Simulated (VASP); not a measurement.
# LiBi (P4/mmm) in VASP: single point with LDA

Aim: the single point of LiBi with LDA.

Everything below comes from runs of VASP 6.6.1. Logs are shortened: lines on timing, memory, paths and dates and some standing lists are left out, and cuts for length are marked.

## 1. Starting point

The structure is tetragonal, space group P4/mmm (No. 123). The conventional cell has a = 3.321 Å, b = 3.321 Å, c = 4.320 Å, α = 90.00°, β = 90.00°, γ = 90.00°. Li (site symmetry 4/mmm) has 8 Bi at 3.19 Å and 4 Li at 3.32 Å as nearest neighbours. Bi (site symmetry 4/mmm) has 8 Li at 3.19 Å and 4 Bi at 3.32 Å as nearest neighbours.

The cell comes from a database or a generator and needn't be the stable form of this composition.

## 2. Single point, LDA

Input file INCAR:

```
SYSTEM = LiBi
PREC = Accurate ; ENCUT = 520
EDIFF = 1E-6 ; ISMEAR = 0
SIGMA = 0.1 ; LREAL = .False.
LASPH = .True. ; NELM = 100
ALGO = Normal ; ISIF = 2
LWAVE = .False. ; LCHARG = .False.
GGA = CA ; NBANDS = 16
```

Input file KPOINTS:

```
Automatic mesh
0
Gamma
  6 6 4
  0 0 0
```

Input file POSCAR:

```
LiBi
1.0
    3.3205900300      0.0000000000      0.0000000000
    0.0000000000      3.3205900300      0.0000000000
    0.0000000000      0.0000000000      4.3197881600
Li Bi
1 1
Direct
    0.5000000000      0.5000000000      0.5000000000
    0.0000000000      0.0000000000      0.0000000000
```

Potentials or basis: VASP PAW LDA potentials, release 64 (Li_sv, Bi_d).

Command:

```bash
cat potpaw_LDA.64/Li_sv/POTCAR potpaw_LDA.64/Bi_d/POTCAR > POTCAR
mpirun -np 1 vasp_std > vasp.out
```

OUTCAR:

```text
SYSTEM = LiBi
   PREC = Accurate
   ENCUT = 520
   EDIFF = 1E-6
   ISMEAR = 0
   LREAL = .False.
   LASPH = .True.
   NELM = 100
   ISIF = 2
   GGA = CA

 ion  position               nearest neighbor table
   1  0.500  0.500  0.500-   2 3.19   2 3.19   2 3.19   2 3.19   2 3.19   2 3.19   2 3.19   2 3.19

   2  0.000  0.000  0.000-   1 3.19   1 3.19   1 3.19   1 3.19   1 3.19   1 3.19   1 3.19   1 3.19

  LATTYP: Found a simple tetragonal cell.
 ALAT       =     3.3205900300
 C/A-ratio  =     1.3009098145

  Lattice vectors:

 A1 = (   3.3205900300,   0.0000000000,   0.0000000000)
 A2 = (   0.0000000000,   3.3205900300,   0.0000000000)
 A3 = (   0.0000000000,   0.0000000000,   4.3197881600)

Analysis of symmetry for initial positions (statically):
=====================================================================
 Subroutine PRICEL returns:
 Original cell was already a primitive cell.

 Routine SETGRP: Setting up the symmetry group for a
 simple tetragonal supercell.

 Subroutine GETGRP returns: Found 16 space group operations
 (whereof 16 operations were pure point group operations)
 out of a pool of 16 trial point group operations.

The static configuration has the point symmetry D_4h.

Analysis of symmetry for dynamics (positions and initial velocities):
=====================================================================
 Subroutine PRICEL returns:
 Original cell was already a primitive cell.

 Routine SETGRP: Setting up the symmetry group for a
 simple tetragonal supercell.

 Subroutine GETGRP returns: Found 16 space group operations
 (whereof 16 operations were pure point group operations)
 out of a pool of 16 trial point group operations.

The dynamic configuration has the point symmetry D_4h.

 Subroutine INISYM returns: Found 16 space group operations
 (whereof 16 operations are pure point group operations),
 and found     1 'primitive' translations

----------------------------------------------------------------------------------------

                                     Primitive cell

  volume of cell :      47.6314

  direct lattice vectors                    reciprocal lattice vectors
     3.320590030  0.000000000  0.000000000     0.301151299  0.000000000  0.000000000
     0.000000000  3.320590030  0.000000000     0.000000000  0.301151299  0.000000000
     0.000000000  0.000000000  4.319788160     0.000000000  0.000000000  0.231492833

  length of vectors
     3.320590030  3.320590030  4.319788160     0.301151299  0.301151299  0.231492833

  position of ions in fractional coordinates (direct lattice)
     0.500000000  0.500000000  0.500000000
     0.000000000  0.000000000  0.000000000

  ion indices of the primitive-cell ions
   primitive index   ion index
                 1           1
                 2           2

----------------------------------------------------------------------------------------

 KPOINTS: Automatic mesh

Automatic generation of k-mesh.
 Grid dimensions read from file:
 generate k-points for:    6    6    4

 Generating k-lattice:

  Cartesian coordinates                     Fractional coordinates (reciprocal lattice)
     0.050191883  0.000000000  0.000000000     0.166666667  0.000000000  0.000000000
     0.000000000  0.050191883  0.000000000     0.000000000  0.166666667  0.000000000
     0.000000000  0.000000000  0.057873208     0.000000000  0.000000000  0.250000000

  Length of vectors
     0.050191883  0.050191883  0.057873208

  Shift w.r.t. Gamma in fractional coordinates (k-lattice)
     0.000000000  0.000000000  0.000000000

 Subroutine IBZKPT returns following result:
 ===========================================

 Found     30 irreducible k-points:

 Following reciprocal coordinates:
            Coordinates               Weight
  0.000000  0.000000  0.000000      1.000000
  0.166667  0.000000  0.000000      4.000000
  0.333333  0.000000  0.000000      4.000000
  0.500000  0.000000  0.000000      2.000000
  0.166667  0.166667  0.000000      4.000000
  0.333333  0.166667  0.000000      8.000000
[... 16 lines left out ...]
  0.333333  0.000000  0.500000      4.000000
  0.500000  0.000000  0.500000      2.000000
 [... further k-points ...]
   k-points           NKPTS =     30   k-points in BZ     NKDIM =     30   number of bands    NBANDS=     16
   number of dos      NEDOS =    301   number of ions     NIONS =      2
   total plane-waves  NPLWV =  25088
   dimension x,y,z NGX =    28 NGY =   28 NGZ =   32
   dimension x,y,z NGXF=    56 NGYF=   56 NGZF=   64
   ions per type =               1   1
   NGX,Y,Z   is equivalent  to a cutoff of  14.02, 14.02, 12.32 a.u.
   NGXF,Y,Z  is equivalent  to a cutoff of  28.04, 28.04, 24.63 a.u.
 SYSTEM =  LiBi
   PREC   = accura    normal or accurate (medium, high low for compatibility)
   ISTART =      0    job   : 0-new  1-cont  2-samecut
   ICHARG =      2    charge: 1-file 2-atom 10-const
   ISPIN  =      1    spin polarized calculation?
   LNONCOLLINEAR =      F non collinear calculations
   LSORBIT =      F    spin-orbit coupling
   LASPH  =      T    aspherical Exc in radial PAW
   ENCUT  =  520.0 eV  38.22 Ry    6.18 a.u.   6.17  6.17  8.03*2*pi/ulx,y,z
   NELM   =    100;   NELMIN=  2; NELMDL= -5     # of ELM steps
   EDIFF  = 0.1E-05   stopping-criterion for ELM
   LREAL  =      F    real-space projection
   EDIFFG = 0.1E-04   stopping-criterion for IOM
   NSW    =      0    number of steps for IOM
   IBRION =     -1    ionic relax: 0-MD 1-quasi-New 2-CG
   NFREE  =      0    steps in history (QN), initial steepest desc. (CG)
   ISIF   =      2    stress and relaxation
   ISYM   =      2    0-nonsym 1-usesym 2-fastsym
   POTIM  = 0.5000    time-step for ionic-motion
   TEBEG  =    0.0;   TEEND  =   0.0 temperature during run
   PSTRESS=    0.0 pullay stress
   NELECT =      18.0000    total number of electrons
   NUPDOWN=      -1.0000    fix difference up-down
   EMIN   =  10.00;   EMAX   =-10.00  energy-range for DOS
   EFERMI =   0.00;   METHOD = LEGACY
   ISMEAR =     0;   SIGMA  =   0.10  broadening in eV -4-tet -1-fermi 0-gaus
   EFERMI_NEDOS =   21; number of points for ismear=-14 and -15
   IALGO  =     38    algorithm
   IMIX   =      4    mixing-type and parameters
     AMIX     =   0.40;   BMIX     =  1.00
     AMIX_MAG =   1.60;   BMIX_MAG =  1.00
  volume/ion in A,a.u.               =      23.82       160.72
  Fermi-wavevector in a.u.,A,eV,Ry     =   1.183590  2.236661 19.060206  1.400886
  Thomas-Fermi vector in A             =   2.319821
   LORBIT       =      0    0 simple, 1 ext, 2 COOP (PROOUT), +10 PAW based schemes
   GGA     = CA    functional components
   LHFCALC =     F    Hartree Fock is set to
   AEXX    =    0.0000 exact exchange contribution
   IVDW    =     0    specifies the selected vdW correction
   LEPSILON=     F    determine dielectric tensor
   LRPA    =     F    only Hartree local field effects (RPA)
 non-spin polarized calculation
 Gauss-broadening in eV      SIGMA  =   0.10
  energy-cutoff  :      520.00
  volume of cell :       47.63
 maximum number of plane-waves:      1312
 NGX is ok and might be reduce to    28
   NGX = 13   NGY = 13   NGZ = 17

 number of electron      18.0000002 magnetization

 Free energy of the ion-electron system (eV)
  ---------------------------------------------------
  ext. energy  EPLUGINS =         0.00000000
  ---------------------------------------------------
  free energy    TOTEN  =        -7.40201181 eV

  energy without entropy =       -7.39788801  energy(sigma->0) =       -7.39994991

 E-fermi :   5.6479     XC(G=0):  -9.4726

 val. band max:        5.5624050617   @ k =   0.1667   0.1667   0.0000
 cond. band min:       5.6817869545   @ k =   0.1667   0.1667   0.0000
 fundamental gap:      0.1193818928
 Fermi energy:         5.6479245499

 k-point     1 :       0.0000    0.0000    0.0000
  band No.  band energies     occupation
      1     -40.5204      2.00000
      2     -17.3461      2.00000
      3     -17.1179      2.00000
      4     -17.0821      2.00000
      5     -17.0328      2.00000
      6     -17.0328      2.00000
[... 8 lines left out ...]
     15      16.2805      0.00000
     16      16.2805      0.00000

 k-point     2 :       0.1667    0.0000    0.0000
  band No.  band energies     occupation
      1     -40.5197      2.00000
      2     -17.3057      2.00000
      3     -17.1000      2.00000
      4     -17.0957      2.00000
      5     -17.0535      2.00000
      6     -17.0311      2.00000
[... 8 lines left out ...]
     15      15.7225      0.00000
     16      16.2641      0.00000

 k-point     3 :       0.3333    0.0000    0.0000
  band No.  band energies     occupation
      1     -40.5185      2.00000
      2     -17.2474      2.00000
      3     -17.1354      2.00000
      4     -17.0946      2.00000
      5     -17.0286      2.00000
      6     -17.0276      2.00000
[... 8 lines left out ...]
     15      15.2889      0.00000
     16      17.0506      0.00000

 k-point     4 :       0.5000    0.0000    0.0000
  band No.  band energies     occupation
      1     -40.5178      2.00000
      2     -17.2286      2.00000
      3     -17.1530      2.00000
      4     -17.1150      2.00000
      5     -17.0259      2.00000
      6     -16.9845      2.00000
[... 8 lines left out ...]
     15      14.9795      0.00000
     16      15.0389      0.00000
[... 324 lines left out ...]
 k-point    22 :       0.1667    0.0000    0.5000
  band No.  band energies     occupation
      1     -40.5197      2.00000
      2     -17.3050      2.00000
      3     -17.0997      2.00000
      4     -17.0807      2.00000
      5     -17.0575      2.00000
      6     -17.0345      2.00000
[... 8 lines left out ...]
     15      15.5979      0.00000
     16      15.7976      0.00000

 k-point    23 :       0.3333    0.0000    0.5000
  band No.  band energies     occupation
      1     -40.5184      2.00000
      2     -17.2455      2.00000
      3     -17.1350      2.00000
      4     -17.0993      2.00000
      5     -17.0309      2.00000
      6     -17.0142      2.00000
[... 8 lines left out ...]
     15      16.6741      0.00000
     16      16.7112      0.00000

 k-point    24 :       0.5000    0.0000    0.5000
  band No.  band energies     occupation
      1     -40.5177      2.00000
      2     -17.2259      2.00000
      3     -17.1526      2.00000
      4     -17.1200      2.00000
      5     -17.0290      2.00000
      6     -16.9706      2.00000
[... 8 lines left out ...]
     15      16.1239      0.00000
     16      17.4933      0.00000

 [... further k-points ...]
[... 5 lines left out ...]
  --------------------------------------------------------------------------------------
  -------------------------------------------------------------------------------------
  Total       -0.7952131     -0.7952131     -0.4200736      0.0000000      0.0000000      0.0000000
  in kB      -26.7486047    -26.7486047    -14.1300263      0.0000000      0.0000000      0.0000000
  external PRESSURE =     -22.5424119 kB  Pullay stress =       0.0000000 kB

 VOLUME and BASIS-vectors are now :
 -----------------------------------------------------------------------------
  energy-cutoff  :      520.00
  volume of cell :       47.63
      direct lattice vectors                 reciprocal lattice vectors
     3.320590030  0.000000000  0.000000000     0.301151299  0.000000000  0.000000000
     0.000000000  3.320590030  0.000000000     0.000000000  0.301151299  0.000000000
     0.000000000  0.000000000  4.319788160     0.000000000  0.000000000  0.231492833

 POSITION                                       TOTAL-FORCE (eV/Angst)
 -----------------------------------------------------------------------------------
      1.66030      1.66030      2.15989         0.000000      0.000000      0.000000
      0.00000      0.00000      0.00000         0.000000      0.000000      0.000000
 -----------------------------------------------------------------------------------
    total drift:                                0.000000      0.000000      0.000000

  FREE ENERGIE OF THE ION-ELECTRON SYSTEM (eV)
  ---------------------------------------------------
  free  energy   TOTEN  =        -7.4020118061 eV

  energy  without entropy=       -7.3978880134  energy(sigma->0) =       -7.39994991
```

Wall time 13 s (1 thread of AMD EPYC 7R13 (Zen 3), shared host); peak memory 0.12 GiB.

Results:

| Item | Value |
| --- | --- |
| Free energy | -7.4020 eV |
| Band gap on the k mesh | none (metal or under the smearing width) |

Levels at points of the mesh, in eV from the Fermi level:
```csv
k point,band 7,band 8,band 9,band 10,band 11,band 12
"(0.00, 0.00, 0.00)",-12.63,-2.08,1.42,2.46,2.46,6.45
"(0.50, 0.00, 0.00)",-10.89,-5.01,0.25,2.65,3.86,4.64
"(0.50, 0.50, 0.00)",-9.08,-3.39,-3.39,2.08,2.21,5.38
"(0.00, 0.00, 0.50)",-12.33,-4.76,3.22,3.22,5.46,7.62
"(0.50, 0.00, 0.50)",-10.53,-4.69,-3.12,1.29,5.11,8.45
"(0.50, 0.50, 0.50)",-8.78,-2.67,-2.67,-0.50,1.97,1.98
```

Caveat: the k mesh is coarse (spacing up to 0.36 Å⁻¹), so the values aren't converged; the cutoff is under 1.25 times the usual one of these potentials, so pressure, stress and relaxed cells hold a basis-set (Pulay) error; spin-orbit coupling is left out, which moves the levels of the heavy elements.
